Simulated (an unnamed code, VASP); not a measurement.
**Cross-check of MoWS4 between VASP and the unnamed code**

Aim: how closely do two programs agree when they are given the same cell, functional and k mesh? Of the first pair: The structure shown is the start of the unnamed-code relaxation below; VASP solves that cell, so the two are compared at the walk's first step.

Method: plane waves, with VASP 6.6.1 beside it; PBEsol with D3(BJ), in the unnamed code.

## (1) Starting point

The cell holds 6 atoms: 4 S, 1 Mo and 1 W. Its edges and angles: a = 3.184 Å, b = 3.184 Å, c = 24.631 Å, α = 90.0°, β = 90.0°, γ = 120.0°. It derives from MoWS4. As first built, before any earlier steps moved the atoms or strained the cell (in the runner's words): kind sheets cut from a layered crystal; sheets 2. Vacuum lies along c.

## (2) the unnamed code: relaxation, PBEsol with D3(BJ)

The unnamed code runs on its default PAW (the set named soft_2) files.

The two programs are compared at the cell with which this relaxation starts, whose forces are those of its first step.

input.yaml

```yaml
crystal:
  lattice:
    - [3.184480303, 0.0, 0.0]
    - [-1.592240152, 2.75784084, 0.0]
    - [0.0, 0.0, 24.6307773745]
  atoms:
    - { symbol: S, position: [0.333333333, 0.666666667, 0.695502911] }
    - { symbol: Mo, position: [0.666666667, 0.333333333, 0.632499265] }
    - { symbol: S, position: [0.333333333, 0.666666667, 0.569460258] }
    - { symbol: S, position: [0.666666667, 0.333333333, 0.431082538] }
    - { symbol: W, position: [0.333333333, 0.666666667, 0.367793983] }
    - { symbol: S, position: [0.666666667, 0.333333333, 0.304497089] }
kpoints:
  mp_grid: { grid: [12, 12, 1] }
scf:
  occupations: { method: fermi_dirac, width: 0.02 }
  n_extra_bands: 8
hamiltonian:
  xc: pbesol
  pseudopotentials: { kind: paw }
  dispersion: d3bj
output:
  forces: true
  write_potential: true
  volumetric_format: []
efield:
  axis: 3
  dipole_correction: true
relax:
  f_tol: 0.03
  max_steps: 45
  cell: { fix: [c, alpha, beta] }
```

On the command line:

```console
> dft run input.yaml --threads 2 --pin off --max-ram 4096MiB --backend cpu --events-out ev --progress --plain --runs-dir out
```

Numbers of over 12 decimals in the logs are rounded to 6 here.

What it wrote:

```text
scf.n_extra_bands = 8 over 26 filled bands (N_el = 52.0): the run solves 34 bands
Engine: dft, aarch64-unknown-linux-gnu
Pseudopotentials: kind: paw
Pseudopotential: S, paw, valence charge 6, recommended cutoff 420 eV (normal), S.paw
Pseudopotential: Mo, paw, valence charge 14, recommended cutoff 420 eV (normal), Mo.paw
Pseudopotential: W, paw, valence charge 14, recommended cutoff 420 eV (normal), W.paw
Functional definition: PBEsol
  exchange = pbesol_x
  correlation = pbesol_c
Crystal: 6 atoms, lattice volume = 216.315 Å³
Basis set: ecut = 420 eV, 4283 PW (Γ), exchange–correlation on 48×48×360 points (8 copies of the dense FFT grid, shifted against one another)
Bands: 34, of which v1, the nominal top of the filled ones, is band 26 counted from 1 (25 counted from 0)
Symmetry: 6 space group operations
Space group: P3m1 (ITA 156), of the structure as read, at distance tolerance 6.0e-5 Å
k-points: 19 of 144 (time reversal used)
Non-local potential: S, projectors of the file, l = 0: 2, l = 1: 2, l = 2: 2
Non-local potential: Mo, projectors of the file, l = 0: 3, l = 1: 2, l = 2: 2, l = 3: 1
Non-local potential: W, projectors of the file, l = 0: 3, l = 1: 2, l = 2: 2, l = 3: 1
PAW form: soft (Blöchl's): semilocal exchange-correlation on the pseudo side does not see the compensation charge
PAW frozen core: S, regenerated for the run's functional, and the local potential with it (the file was generated under x = pbe(κ = 0.804, μ = 0.219515), c = pbe(β = 0.066725))
PAW frozen core: Mo, regenerated for the run's functional, and the local potential with it (the file was generated under x = pbe(κ = 0.804, μ = 0.219515), c = pbe(β = 0.066725))
PAW frozen core: W, regenerated for the run's functional, and the local potential with it (the file was generated under x = pbe(κ = 0.804, μ = 0.219515), c = pbe(β = 0.066725))
PAW one-centre angular grid: S, 110 points (default); XC on 64 Gauss nodes
PAW one-centre angular grid: Mo, 590 points (default); XC on 64 Gauss nodes
PAW one-centre angular grid: W, 590 points (default); XC on 64 Gauss nodes
Initial density: superposition of atomic densities (neutral atoms: chi_scale 0, normalization atom), corrected by the library's trained network
Initial wavefunctions: pseudopotential atomic-orbital guess
Functional: x = pbesol(κ = 0.804, μ = 0.123457), c = pbesol(β = 0.046)
SCF iter   1: F=—  HF=-18700.956715 eV  |F-HF|=—  |Δ(HF+E_count)|=         —  Δρ=5.83e-3  dr2=1.64e-1  ethr=1.77e-3  p=-0.012 e·Å  D=-1.01e-2 V/Å  ΔV_dip=0.25 eV  dr2_dipole=8.43e-4  V_vac-E_F(+/−)=5.20/4.95 eV  ⟨swp⟩=10.9  Hψ=3696  notcnv=0
efield: sawtooth ramp at fractional position 0.9500 (placed from the atoms, in the widest stretch of the axis that holds none; the zero of the levels goes with the place), width 0.1000; the density the first Hamiltonian is built on has a dipole p = -0.012 e·Å; the dipole correction subtracts the counter field D = -1.01e-2 V/Å, which shifts the + side's vacuum level by +0.25 eV against the − side's; the planar-averaged density in the ramp window peaks in size at 6.2e-5 e/Å³
preconditioner: auto → none  [insulator: Δε(μ)=1.216 eV  Ē_g=8.358 eV  σ=0.020 eV  W_gap=1.00  n_scr=16 (ndim 8)  ℏωp=15.1 eV  f_vac=0.477  D(μ)=0.00/eV (n_scr^D=0)  ε∞_Penn≈4.3]
SCF iter   2: F=—  HF=-18701.059296 eV  |F-HF|=—  |Δ(HF+E_count)|=   1.03e-1  Δρ=8.61e-3  dr2=9.58e-1  ethr=3.16e-4  p=0.010 e·Å  D=8.71e-3 V/Å  ΔV_dip=-0.21 eV  dr2_dipole=2.95e-3  V_vac-E_F(+/−)=4.98/5.20 eV  ⟨swp⟩=4.3  Hψ=1559  notcnv=0  defer=21  recentre
SCF iter   3: F=—  HF=-18700.943415 eV  |F-HF|=—  |Δ(HF+E_count)|=   1.16e-1  Δρ=3.08e-3  dr2=5.93e-2  ethr=3.16e-4  p=-0.005 e·Å  D=-4.56e-3 V/Å  ΔV_dip=0.11 eV  dr2_dipole=1.21e-4  V_vac-E_F(+/−)=4.97/4.86 eV  ⟨swp⟩=4.3  Hψ=1297  notcnv=0  defer=21
SCF iter   4: F=—  HF=-18700.940418 eV  |F-HF|=—  |Δ(HF+E_count)|=   3.00e-3  Δρ=2.09e-3  dr2=6.81e-3  ethr=1.14e-4  p=-0.003 e·Å  D=-2.47e-3 V/Å  ΔV_dip=0.06 eV  dr2_dipole=7.87e-5  V_vac-E_F(+/−)=5.06/5.01 eV  ⟨swp⟩=2.6  Hψ=981  notcnv=0  defer=38
SCF iter   5: F=—  HF=-18700.943668 eV  |F-HF|=—  |Δ(HF+E_count)|=   3.25e-3  Δρ=8.25e-4  dr2=2.22e-3  ethr=1.31e-5  p=0.004 e·Å  D=3.42e-3 V/Å  ΔV_dip=-0.08 eV  dr2_dipole=1.02e-3  V_vac-E_F(+/−)=4.93/5.02 eV  ⟨swp⟩=2.4  Hψ=1005  notcnv=0  defer=38
SCF iter   6: F=—  HF=-18700.943838 eV  |F-HF|=—  |Δ(HF+E_count)|=   1.70e-4  Δρ=5.51e-4  dr2=4.75e-4  ethr=4.27e-6  p=-0.002 e·Å  D=-1.38e-3 V/Å  ΔV_dip=0.03 eV  dr2_dipole=1.07e-4  V_vac-E_F(+/−)=4.98/4.95 eV  ⟨swp⟩=2.1  Hψ=824  notcnv=0  defer=38
SCF iter   7: F=—  HF=-18700.944022 eV  |F-HF|=—  |Δ(HF+E_count)|=   1.84e-4  Δρ=3.03e-4  dr2=1.29e-4  ethr=9.13e-7  p=-0.000 e·Å  D=-4.17e-4 V/Å  ΔV_dip=0.01 eV  dr2_dipole=1.36e-6  V_vac-E_F(+/−)=4.97/4.96 eV  ⟨swp⟩=2.0  Hψ=799  notcnv=0  defer=38
[...]
SCF iter   7: F=—  HF=-18701.133362 eV  |F-HF|=—  |Δ(HF+E_count)|=   7.92e-5  Δρ=4.35e-5  dr2=2.27e-6  ethr=5.11e-8  p=-0.002 e·Å  D=-2.06e-3 V/Å  ΔV_dip=0.05 eV  dr2_dipole=3.77e-8  V_vac-E_F(+/−)=4.74/4.69 eV  ⟨swp⟩=2.2  Hψ=931  notcnv=0
[...]
SCF iter   2: F=—  HF=-18701.132839 eV  |F-HF|=—  |Δ(HF+E_count)|=   7.17e-5  Δρ=2.03e-5  dr2=4.76e-7  ethr=1.07e-9  p=-0.002 e·Å  D=-2.11e-3 V/Å  ΔV_dip=0.05 eV  dr2_dipole=1.13e-8  V_vac-E_F(+/−)=4.74/4.69 eV  ⟨swp⟩=3.0  Hψ=1356  notcnv=0
SCF iter   3: F=—  HF=-18701.132840 eV  |F-HF|=—  |Δ(HF+E_count)|=   6.23e-7  Δρ=1.96e-5  dr2=6.47e-6  ethr=9.16e-10  p=-0.002 e·Å  D=-2.18e-3 V/Å  ΔV_dip=0.05 eV  dr2_dipole=2.72e-7  V_vac-E_F(+/−)=4.74/4.69 eV  ⟨swp⟩=3.3  Hψ=1123  notcnv=0  recentre
SCF iter   4: F=—  HF=-18701.132839 eV  |F-HF|=—  |Δ(HF+E_count)|=   5.86e-7  Δρ=5.36e-6  dr2=2.32e-7  ethr=9.16e-10  p=-0.002 e·Å  D=-2.10e-3 V/Å  ΔV_dip=0.05 eV  dr2_dipole=2.42e-8  V_vac-E_F(+/−)=4.74/4.69 eV  ⟨swp⟩=2.8  Hψ=955  notcnv=0
SCF iter   5: F=—  HF=-18701.132839 eV  |F-HF|=—  |Δ(HF+E_count)|=   2.15e-8  Δρ=2.68e-6  dr2=1.04e-8  ethr=4.46e-10  p=-0.002 e·Å  D=-2.12e-3 V/Å  ΔV_dip=0.05 eV  dr2_dipole=2.65e-9  V_vac-E_F(+/−)=4.74/4.69 eV  ⟨swp⟩=2.0  Hψ=722  notcnv=0
SCF iter   6: F=—  HF=-18701.132839 eV  |F-HF|=—  |Δ(HF+E_count)|=  9.39e-10  Δρ=1.71e-6  dr2=1.30e-8  ethr=1.99e-11  p=-0.002 e·Å  D=-2.11e-3 V/Å  ΔV_dip=0.05 eV  dr2_dipole=5.44e-9  V_vac-E_F(+/−)=4.74/4.69 eV  ⟨swp⟩=3.0  Hψ=1016  notcnv=0
SCF iter   7: F=—  HF=-18701.132839 eV  |F-HF|=—  |Δ(HF+E_count)|=   1.24e-9  Δρ=8.70e-7  dr2=4.59e-10  ethr=1.99e-11  p=-0.002 e·Å  D=-2.12e-3 V/Å  ΔV_dip=0.05 eV  dr2_dipole=1.63e-13  V_vac-E_F(+/−)=4.74/4.69 eV  ⟨swp⟩=2.0  Hψ=742  notcnv=0
SCF iter   8: F=—  HF=-18701.132839 eV  |F-HF|=—  |Δ(HF+E_count)|=  2.26e-10  Δρ=2.38e-7  dr2=1.22e-10  ethr=1.00e-12  p=-0.002 e·Å  D=-2.12e-3 V/Å  ΔV_dip=0.05 eV  dr2_dipole=7.91e-12  V_vac-E_F(+/−)=4.74/4.69 eV  ⟨swp⟩=2.0  Hψ=1102  notcnv=0
SCF iter   9: F=-18701.132839 eV  HF=-18701.132839 eV  |F-HF|=5.46e-11  |Δ(HF+E_count)|=    0.00e0  Δρ=1.12e-7  dr2=5.76e-11  ethr=1.00e-12  p=-0.002 e·Å  D=-2.12e-3 V/Å  ΔV_dip=0.05 eV  dr2_dipole=7.07e-13  V_vac-E_F(+/−)=4.74/4.69 eV  ⟨swp⟩=8.6  Hψ=3786  notcnv=0
SCF 6 converged in 9 iterations: F = -18701.132839 eV  dr2 = 5.76e-11
relax step   6: F+E_penalty+E_count = -18701.13283903 eV  Δ(F+E_penalty+E_count) = +5.228e-4 eV  max|allowed force component| = 2.418e-2 eV/Å  Δτ_max = 0.0000 Å  P = +0.069 GPa  Ω = 207.102 Å³  fix = [c, alpha, beta]  reactions: c +0.109 GPa  stress off target by 4.87e-2 GPa on what of the cell is left free  SCF on the basis re-selected at this cell (its energy is not comparable with the rows above)  (9 SCF iters)
basis re-selected at this cell: Δ(F+E_penalty+E_count) = +5.228e-4 eV, ΔP = +0.000 GPa vs the last step (what re-selecting the basis moved, of the pressure what is left beyond the Pulay correction that the steps carried, after the strain that the cell walked since its last selection, with what the two solves' SCF thresholds leave and, on support functions, any second-order correction that the steps lacked; it is no m [...]
SCF converged after 9 iterations
Free energy (F): -18701.132839 eV
Harris-Foulkes:  -18701.132839 eV  (|F-HF|=5.46e-11)
Internal energy: -18701.132839 eV  (E = F + TS)
E sigma→0 (E₀):  -18701.132839 eV
Fermi energy:    3.729746 eV
Dipole field:    D = -0.002119 V/Å  (p = -0.002425 e·Å, saw-weighted, corrected)
Work function:   Φ+ = 4.7409 eV   Φ− = 4.6887 eV
Levels:          The Fermi level and band energies are counted from a zero that moves with the ramp; work functions are not
--- Per-component energies (eV) ---
  E_band       = -761.520672
  E_kinetic    = 1327.012352
  E_local      = -40003.871194  (includes V_loc(G=0)·N_el)
  E_nonlocal   = 261.973797
  E_hartree    = 19383.650643
  E_xc         = -835.916217
  E_vxc        = -821.563933  (∫ρ·V_xc dr)
  E_paw        = -13916.635480  (= ΣΔE_a)
  E_vpaw       = -292.373856  (= ΣTr[D̂ρ^β])
  E_aug_tail   = -0.000032  (compensation charges beyond the density's cutoff)
  E_efield     = 0.000003  (sawtooth field / dipole correction)
  E_vefield    = 0.000383  (∫n·V_field dr)
  E_ewald      = 15083.935484
  E_disp       = -1.961082  (pairwise vdW)
  E_core_change = 0.678889  (= ΣΔE_core)
  E_smearing   = -0.000000  (= −TS)
  E_closure    = -0.000000  (closes the sum)
  Σ components = -18701.132839   (vs F -18701.132839, Δ=0.00e0)
--- Forces (eV/Å), atoms counted from 1 ---
  atom   1  S      0.00000000    -0.00000000     0.02418285
  atom   2  Mo     0.00000000    -0.00000000    -0.00082839
  atom   3  S     -0.00000000     0.00000000    -0.02015288
  atom   4  S      0.00000000     0.00000000     0.02065670
  atom   5  W      0.00000000    -0.00000000    -0.00002427
  atom   6  S      0.00000000     0.00000000    -0.02383340
  max |Σ_I F_I| component: 6.15e-7 eV/Å
--- Stress (GPa, compression-positive) ---
        0.048742       0.000000       0.000000
        0.000000       0.048742       0.000000
        0.000000       0.000000       0.108655
  P = ⅓ Tr σ = 0.0687 GPa (0.687 kbar)
--- Band table (eV; the first three rows and the last of 19) ---
  k-point 0: bands = [... 22 lower, 1.1955, 1.1955, 2.2106, 3.2095, 5.4554, 5.4554, 5.6783, 5.6783, ... 4 higher]
  k-point 1: bands = [... 22 lower, 1.2271, 1.5843, 2.2058, 3.0143, 5.3286, 5.4555, 5.5369, 5.6308, ... 4 higher]
  k-point 2: bands = [... 22 lower, 1.1605, 1.6208, 2.0818, 2.4195, 4.9012, 5.1795, 5.2573, 5.3990, ... 4 higher]
  k-point 18: bands = [... 22 lower, 0.3505, 0.3540, 2.4744, 2.7169, 4.4196, 4.7741, 5.2355, 6.1596, ... 4 higher]
--- Relaxed structure (5 steps of the walk, 5 accepted, 1 SCFs on fresh bases) ---
  F+E_penalty+E_count = -18701.13283903 eV   max|allowed force component| = 2.418e-2 eV/Å   (the final SCF, on the basis selected at the relaxed cell)
  cell:  # Å, volume = 207.1021 Å³
    - [3.115931, 2.8246112405868953e-10, 0]
    - [-1.557966, 2.698476, 0]
    - [0, 0, 24.6307773745]
  atoms:
    - { symbol: S, position: [0.333333, 0.666667, 0.682854] }
    - { symbol: Mo, position: [0.666667, 0.333333, 0.619446] }
    - { symbol: S, position: [0.333333, 0.666667, 0.556064] }
    - { symbol: S, position: [0.666667, 0.333333, 0.444678] }
    - { symbol: W, position: [0.333333, 0.666667, 0.380831] }
    - { symbol: S, position: [0.666667, 0.333333, 0.316963] }
```

It took 15 min on 2 threads of Arm Neoverse N1, overloaded host; peak memory 0.6 GiB.

In the SCF lines HF is the Harris–Foulkes energy and dr2 the Hartree energy of the density residual, in eV; the loop may stop once dr2 is under the threshold and the program's other checks hold. Hψ counts applications of the Hamiltonian.

[end of part 1 of 2]

[Lines on the potential files, build, host, timing and source positions are cut from VASP's logs without a mark.]

[Logs are printed without paths, hosts, clocks, repeated set-up lines and the standing remarks that a program may print on its own settings, such as how far it seeks lower states.]

[Hosts, paths, dates, database ids (printed as entryN), source tags and the programs' standing remarks are cut or masked in the printed files.]

[VASP runs that did not converge can be left out without a line of their own.]
